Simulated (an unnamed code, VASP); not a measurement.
## Cross-check of MgCr2S4 between VASP and the unnamed code

One calculation is typed for both programs; each brings its own data sets and cutoff. How far apart do they land? The structure shown is the end of the VASP relaxation below.

Main program and level: unnamed code; plane waves, with VASP 6.6.1 beside it; single point at LDA and band structure at LDA.

## Step 1: Set-up

The cell holds 7 atoms: 4 S, 2 Cr and 1 Mg. Cell: a = 3.508 Å, b = 3.508 Å, c = 23.658 Å, α = 90.0°, β = 90.0°, γ = 120.0°. It derives from MgCr2S4. As first built, before any earlier steps moved the atoms (in the runner's words): kind sheets cut from a layered crystal; sheets 1. Vacuum lies along c.

## Step 2: VASP: relaxation, LDA

This run makes the geometry at which the two programs are then compared.

Lines of VASP's logs that name or quote its potential files are left out.

File INCAR:

```
SYSTEM = MgCr2S4
PREC = Normal
ENCUT = 300
EDIFF = 1E-05
NELM = 120
ISMEAR = 0
SIGMA = 0.05
LREAL = .FALSE.
ALGO = Fast
GGA = CA
NBANDS = 33
ISPIN = 2
MAGMOM = 0 0 0 0 3 3 0
LMAXMIX = 4
LORBIT = 11
LWAVE = .FALSE.
LCHARG = .FALSE.
KPAR = 4
IBRION = 2
NSW = 40
ISIF = 2
EDIFFG = -0.03
POTIM = 0.4
MAXMIX = 40
IDIPOL = 3
LDIPOL = .TRUE.
DIPOL = 0.5 0.5 0.5
```

File POSCAR:

```
MgCr2S4
1.0
    3.5081081600      0.0000000000      0.0000000000
   -1.7540540800      3.0381107860      0.0000000000
    0.0000000000      0.0000000000     23.6581088513
S Cr Mg
4 2 1
Direct
    0.6666666670      0.3333333330      0.6829839590
    0.3333333330      0.6666666670      0.5669423620
    0.6666666670      0.3333333330      0.4330576380
    0.3333333330      0.6666666670      0.3170160410
    0.0000000000      0.0000000000      0.6325889180
    0.0000000000      0.0000000000      0.3674110820
    0.0000000000      0.0000000000      0.5000000000
```

File KPOINTS:

```
Automatic mesh
0
Gamma
9 9 1
0 0 0
```

Potentials, in the order of the species: S, Cr and Mg (LDA family, release 64).

The run is started by

```console
mpirun -np 4 vasp_std
```

Numbers of over 12 decimals in the logs are rounded to 6 here.

Output:

```text
[banner, memory and clock lines left out]
running    4 mpi-ranks, on    1 nodes
 distrk:  each k-point on    1 cores,    4 groups
 distr:  one band on    1 cores,    1 groups

 POSCAR found type information on POSCAR S CrMg
 POSCAR found :  3 types and       7 ions
 LDA part: xc-table for (Slater(with rela. corr.)+CA(PZ))
 , standard interpolation
 POSCAR, INCAR and KPOINTS ok, starting setup
 FFT: planning ... GRIDC
 FFT: planning ... GRID_SOFT
 FFT: planning ... GRID
 WAVECAR not read
 entering main loop
       N       E                     dE             d eps       ncg     rms          rms(c)
DAV:   1     0.255891964593E+03    0.25589E+03   -0.98388E+03  1592   0.627E+02
DAV:   2    -0.328799601778E+01   -0.25918E+03   -0.23998E+03  1632   0.194E+02
DAV:   3    -0.491307492645E+02   -0.45843E+02   -0.43876E+02  2384   0.876E+01
DAV:   4    -0.513914183981E+02   -0.22607E+01   -0.22426E+01  2280   0.247E+01
DAV:   5    -0.514655369156E+02   -0.74119E-01   -0.74041E-01  2336   0.412E+00    0.204E+01
RMM:   6    -0.516893187463E+02   -0.22378E+00   -0.39614E+01  1584   0.522E+01    0.289E+01
RMM:   7    -0.467527616280E+02    0.49366E+01   -0.71847E+00  1587   0.228E+01    0.955E+00
RMM:   8    -0.468533773600E+02   -0.10062E+00   -0.19645E+00  1813   0.440E+00    0.399E+00
RMM:   9    -0.468589770613E+02   -0.55997E-02   -0.32352E-01  1981   0.229E+00    0.160E+00
RMM:  10    -0.468591294055E+02   -0.15234E-03   -0.22881E-02  1804   0.752E-01    0.705E-01
RMM:  11    -0.468571180718E+02    0.20113E-02   -0.10715E-02  1775   0.502E-01    0.306E-01
RMM:  12    -0.468573996535E+02   -0.28158E-03   -0.17625E-03  1936   0.228E-01    0.214E-01
RMM:  13    -0.468576949694E+02   -0.29532E-03   -0.31965E-04  1629   0.114E-01    0.126E-01
RMM:  14    -0.468580840366E+02   -0.38907E-03   -0.23761E-04  1645   0.661E-02    0.781E-02
RMM:  15    -0.468581884636E+02   -0.10443E-03   -0.51300E-05  1393   0.519E-02    0.547E-02
RMM:  16    -0.468584998444E+02   -0.31138E-03   -0.39661E-05  1359   0.282E-02    0.410E-02
RMM:  17    -0.468588640114E+02   -0.36417E-03   -0.47543E-05  1340   0.251E-02    0.208E-02
RMM:  18    -0.468589726492E+02   -0.10864E-03   -0.33204E-05  1268   0.208E-02    0.119E-02
RMM:  19    -0.468590146239E+02   -0.41975E-04   -0.76993E-06  1142   0.161E-02    0.645E-03
RMM:  20    -0.468590418759E+02   -0.27252E-04   -0.27513E-06  1120   0.111E-02    0.345E-03
RMM:  21    -0.468590622214E+02   -0.20345E-04   -0.13518E-06  1099   0.709E-03    0.215E-03
RMM:  22    -0.468590836396E+02   -0.21418E-04   -0.10701E-06  1011   0.547E-03    0.155E-03
RMM:  23    -0.468591010096E+02   -0.17370E-04   -0.12154E-06   956   0.474E-03    0.114E-03
RMM:  24    -0.468591105389E+02   -0.95292E-05   -0.88056E-07   910   0.460E-03
   1 F= -.46859111E+02 E0= -.46859111E+02  d E =-.468591E+02  mag=     6.0000
[... from here on, the cycles between the ionic steps are left out ...]
   2 F= -.46894174E+02 E0= -.46894174E+02  d E =-.350632E-01  mag=     5.9963
   5 F= -.46946541E+02 E0= -.46946541E+02  d E =-.352432E-01  mag=     5.9987
   6 F= -.46964540E+02 E0= -.46964540E+02  d E =-.179989E-01  mag=     6.0015
   7 F= -.46987402E+02 E0= -.46987402E+02  d E =-.408610E-01  mag=     6.0018
   8 F= -.46972115E+02 E0= -.46972115E+02  d E =-.255734E-01  mag=     6.0000
   9 F= -.46991669E+02 E0= -.46991669E+02  d E =-.451272E-01  mag=     6.0001
  10 F= -.46992065E+02 E0= -.46992065E+02  d E =-.395939E-03  mag=     6.0007
  11 F= -.46993214E+02 E0= -.46993214E+02  d E =-.154514E-02  mag=     6.0007
  12 F= -.46993216E+02 E0= -.46993216E+02  d E =-.154761E-02  mag=     6.0005
 curvature:  -1.89 expect dE=-0.253E-03 dE for cont linesearch -0.424E-05
 ZBRENT: accuracy reached
 trial: gam= 0.07516 g(F)=  0.134E-03 g(S)=  0.000E+00 ort =-0.107E-03 (trialstep = 0.261E+01)
 search vector abs. value=  0.146E-03
 bond charge predicted
       N       E                     dE             d eps       ncg     rms          rms(c)
DAV:   1    -0.469930817351E+02    0.12941E-03   -0.41103E-02  1609   0.777E-01    0.123E-01
RMM:   2    -0.469932175989E+02   -0.13586E-03   -0.28570E-03  1781   0.352E-01    0.254E-01
RMM:   3    -0.469932806660E+02   -0.63067E-04   -0.59472E-04  1835   0.118E-01    0.155E-01
RMM:   4    -0.469933025409E+02   -0.21875E-04   -0.80732E-05  1614   0.555E-02    0.406E-02
RMM:   5    -0.469933440100E+02   -0.41469E-04   -0.21782E-05  1235   0.257E-02    0.289E-02
RMM:   6    -0.469933626841E+02   -0.18674E-04   -0.76555E-06  1096   0.166E-02    0.211E-02
RMM:   7    -0.469933671953E+02   -0.45112E-05   -0.18863E-06  1051   0.116E-02
  13 F= -.46993367E+02 E0= -.46993367E+02  d E =-.150999E-03  mag=     6.0002
 trial-energy change:   -0.000151  1 .order   -0.000152   -0.000328    0.000024
 step:   2.4345(harm=  2.4345)  dis= 0.00286  next Energy=   -46.993369 (dE=-0.153E-03)
 reached required accuracy - stopping structural energy minimisation
```

Hardware: 4 MPI ranks of AMD EPYC 7R43 (Zen 3), shared host.

From OUTCAR (step 2):

```text
ion  position               nearest neighbor table
   1  0.667  0.333  0.683-   5 2.35   5 2.35   5 2.35
   2  0.333  0.667  0.567-   5 2.55   5 2.55   5 2.55   7 2.57   7 2.57   7 2.57
   3  0.667  0.333  0.433-   6 2.55   6 2.55   6 2.55   7 2.57   7 2.57   7 2.57
   4  0.333  0.667  0.317-   6 2.35   6 2.35   6 2.35
   5  0.000  0.000  0.633-   1 2.35   1 2.35   1 2.35   2 2.55   2 2.55   2 2.55   7 3.14
   6  0.000  0.000  0.367-   4 2.35   4 2.35   4 2.35   3 2.55   3 2.55   3 2.55   7 3.14
   7  0.000  0.000  0.500-   2 2.57   3 2.57   3 2.57   2 2.57   3 2.57   2 2.57   5 3.14   6 3.14

  LATTYP: Found a hexagonal cell.
 ALAT       =     3.5081081600
 C/A-ratio  =     6.7438367839

 Subroutine GETGRP returns: Found 12 space group operations
 (whereof 12 operations were pure point group operations)

The static configuration has the point symmetry D_3d.

 Found     12 irreducible k-points:

   k-points           NKPTS =     12   k-points in BZ     NKDIM =     12   number of bands    NBANDS=     33

   dimension x,y,z NGX =    16 NGY =   16 NGZ =  100
   dimension x,y,z NGXF=    32 NGYF=   32 NGZF=  200

   ENCUT  =  300.0 eV  22.05 Ry    4.70 a.u.   4.95  4.95 33.41*2*pi/ulx,y,z

   NELECT =      38.0000    total number of electrons

 k-points in reciprocal lattice and weights: Automatic mesh
   0.00000000  0.00000000  0.00000000       0.012
   0.11111111 -0.00000000  0.00000000       0.074
   0.22222222  0.00000000  0.00000000       0.074
   0.33333333  0.00000000  0.00000000       0.074
   0.44444444  0.00000000  0.00000000       0.074
   0.11111111  0.11111111  0.00000000       0.074
   0.22222222  0.11111111  0.00000000       0.148
   0.33333333  0.11111111  0.00000000       0.148
   0.44444444  0.11111111  0.00000000       0.074
   0.22222222  0.22222222  0.00000000       0.074
   0.33333333  0.22222222  0.00000000       0.148
   0.33333333  0.33333333  0.00000000       0.025

 dipolmoment           0.000000      0.000000      0.000000 electrons x Angstroem

 average (electrostatic) potential at core
       1 -92.3810       2 -92.9293       3 -92.9293       4 -92.3810       5 -49.7281
       6 -49.7281       7 -42.5966

 E-fermi :  -0.4745

 spin component 1
 k-point     1 :       0.0000    0.0000    0.0000
  band No.  band energies     occupation
    ...
     18      -1.8647      1.00000
     19      -1.6883      1.00000
     20      -1.6883      1.00000
     21      -0.9746      1.00000
     22      -0.9628      1.00000
     23       1.4947      0.00000
     24       1.4947      0.00000
     25       1.6191      0.00000
     26       1.6192      0.00000
     27       3.3877      0.00000
    ...

 k-point     2 :       0.1111   -0.0000    0.0000
  band No.  band energies     occupation
    ...
     18      -1.6165      1.00000
     19      -1.5587      1.00000
     20      -1.4263      1.00000
     21      -0.7743      1.00000
     22      -0.7284      1.00000
     23       0.9678      0.00000
     24       1.0539      0.00000
     25       1.3479      0.00000
     26       1.4914      0.00000
     27       3.9762      0.00000
    ...

 k-point     3 :       0.2222    0.0000    0.0000
  band No.  band energies     occupation
    ...
     18      -1.4807      1.00000
     19      -1.3845      1.00000
     20      -1.2527      1.00000
     21      -0.8305      1.00000
     22      -0.8012      1.00000
     23       0.3993      0.00000
     24       0.6467      0.00000
     25       1.1023      0.00000
     26       1.2820      0.00000
     27       3.9498      0.00000
    ...

 k-point     4 :       0.3333    0.0000    0.0000
  band No.  band energies     occupation
    ...
     18      -1.6382      1.00000
     19      -1.4302      1.00000
     20      -1.3465      1.00000
     21      -1.1776      1.00000
     22      -0.9549      1.00000
     23       0.2823      0.00000
     24       0.8821      0.00000
     25       0.9250      0.00000
     26       1.1827      0.00000
     27       3.3206      0.00000
    ...

 k-point     5 :       0.4444    0.0000    0.0000
  band No.  band energies     occupation
    ...
     18      -1.6446      1.00000
     19      -1.5185      1.00000
     20      -1.5047      1.00000
     21      -1.2705      1.00000
     22      -1.2231      1.00000
     23       0.2879      0.00000
     24       0.8269      0.00000
     25       0.9894      0.00000
     26       1.1613      0.00000
     27       3.0377      0.00000
    ...

 k-point     6 :       0.1111    0.1111    0.0000
  band No.  band energies     occupation
    ...
     18      -1.5369      1.00000
     19      -1.3861      1.00000
     20      -1.2857      1.00000
     21      -0.7418      1.00000
     22      -0.6934      1.00000
     23       0.5764      0.00000
     24       0.7743      0.00000
     25       1.0459      0.00000
     26       1.0613      0.00000
     27       4.5256      0.00000
    ...

  Total       -3.7186452     -3.7186452     -0.2302750     -0.0000000     -0.0000000      0.0000000
  in kB      -23.6286394    -23.6286394     -1.4631904     -0.0000000     -0.0000000      0.0000000
  external PRESSURE =     -16.2401564 kB  Pullay stress =       0.0000000 kB

  energy-cutoff  :      300.00
  volume of cell :      252.15
      direct lattice vectors                 reciprocal lattice vectors
     3.508108160  0.000000000  0.000000000     0.285053925  0.164575960  0.000000000
    -1.754054080  3.038110786  0.000000000     0.000000000  0.329151921  0.000000000
     0.000000000  0.000000000 23.658108851     0.000000000  0.000000000  0.042268805

 POSITION                                       TOTAL-FORCE (eV/Angst)
 -----------------------------------------------------------------------------------
      1.75405      1.01270     15.94837        -0.000000      0.000000     -0.005400
     -0.00000      2.02541     13.36404         0.000000      0.000000     -0.006049
      1.75405      1.01270     10.29406        -0.000000     -0.000000      0.006049
     -0.00000      2.02541      7.70974         0.000000      0.000000      0.005400
      0.00000      0.00000     14.81985        -0.000000     -0.000000      0.006178
      0.00000      0.00000      8.83826        -0.000000     -0.000000     -0.006178
      0.00000      0.00000     11.82905        -0.000000     -0.000000      0.000000
 -----------------------------------------------------------------------------------
    total drift:                                0.000000     -0.000000      0.000000

  FREE ENERGIE OF THE ION-ELECTRON SYSTEM (eV)
  ---------------------------------------------------
  free  energy   TOTEN  =       -46.9933671953 eV

  energy  without entropy=      -46.9933671953  energy(sigma->0) =      -46.99336720

 reached required accuracy - stopping structural energy minimisation

 vacuum level on the upper side and lower side of the slab         5.292         5.292

 total charge
# of ion       s       p       d       tot
------------------------------------------
    1        1.347   2.358   0.000   3.705
    2        1.318   2.465   0.000   3.784
    3        1.318   2.465   0.000   3.784
    4        1.347   2.358   0.000   3.705
    5        0.397   0.539   4.328   5.263
    6        0.397   0.539   4.328   5.263
    7        0.155   0.160   0.051   0.367
--------------------------------------------------
tot          6.281  10.884   8.707  25.872

 magnetization (x)
# of ion       s       p       d       tot
------------------------------------------
    1       -0.001  -0.064   0.000  -0.065
    2        0.003   0.013   0.000   0.017
    3        0.003   0.013   0.000   0.017
    4       -0.001  -0.064   0.000  -0.065
    5        0.039   0.031   2.771   2.841
    6        0.039   0.031   2.771   2.841
    7        0.001   0.002   0.002   0.004
--------------------------------------------------
tot          0.083  -0.038   5.545   5.590

[... 6 further parts left out ...]
```

CONTCAR:

```
MgCr2S4
   1.00000000000000
     3.5081081599999999    0.0000000000000000    0.0000000000000000
    -1.7540540800000000    3.0381107859999998    0.0000000000000000
     0.0000000000000000    0.0000000000000000   23.6581088512999997
  S               Cr              Mg
     4     2     1
Direct
     0.6666666670000012    0.3333333329999988    0.6741184454282055
     0.3333333329999988    0.6666666670000012    0.5648821918830916
     0.6666666670000012    0.3333333329999988    0.4351178081169084
     0.3333333329999988    0.6666666670000012    0.3258815545717945
     0.0000000000000000    0.0000000000000000    0.6264173434014797
     0.0000000000000000    0.0000000000000000    0.3735826565985204
     0.0000000000000000    0.0000000000000000    0.5000000000000000
```

The magnetic state follows from one typed start and may not be the lowest. The data set Cr keeps the semicore shell frozen, which is cheaper and a little less accurate.

(Continued in part 2 of 3.)

[Lines on the potential files, build, host, timing and source positions are cut from VASP's logs without a mark.]

[Logs are printed without paths, hosts, clocks, repeated set-up lines and the standing remarks that a program may print on its own settings, such as how far it seeks lower states.]

[Hosts, paths, dates, database ids (printed as entryN), source tags and the programs' standing remarks are cut or masked in the printed files.]
